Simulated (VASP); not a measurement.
Here is a VASP 6.6.1 calculation.

INCAR

```
PREC = Accurate
ENCUT = 520
EDIFF = 1E-6
ISMEAR = 0
SIGMA = 0.15
LREAL = F
LASPH = T
NELM = 100
ALGO = Normal
ISIF = 2
LWAVE = F
LCHARG = F
GGA = PE
NBANDS = 11
```

File KPOINTS:

```
Automatic mesh
0
Gamma
  20 20 20
```

The input POSCAR:

```
Si
1.0
   -2.3713723045      2.3713723045      1.2893874282
    2.3713723045     -2.3713723045      1.2893874282
    2.3713723045      2.3713723045     -1.2893874282
Si
2
Direct
    0.2500000000      0.7500000000      0.5000000000
    0.5000000000      0.5000000000      0.0000000000
```

Potentials or basis: VASP PAW PBE potentials, release 64 (Si).

Command:

```sh
$ cat potpaw_PBE.64/Si/POTCAR > POTCAR
$ mpirun -np 1 vasp_std > vasp.out
```

**Question.** Predict the band gap on the k mesh.

**Answer.** Zero (band 4 reaches 12.10 eV, above the bottom of band 5 at 5.43 eV).

**Question.** What does it give for the pressure?

**Answer.** 6.8 GPa.

Stress tensor (GPa, compression positive):
```
6.38 0.00 0.00
0.00 6.38 0.00
0.00 0.00 7.61
```

Caveat: the cell differs from its parent crystal (strain +0.000 along x and y, -0.030 along z).

The PBE single point behind this (2 atoms in its input) needed 66 s of wall time on one MPI rank of Intel Xeon 6975P-C (Granite Rapids). The host was shared, so the time is rough.
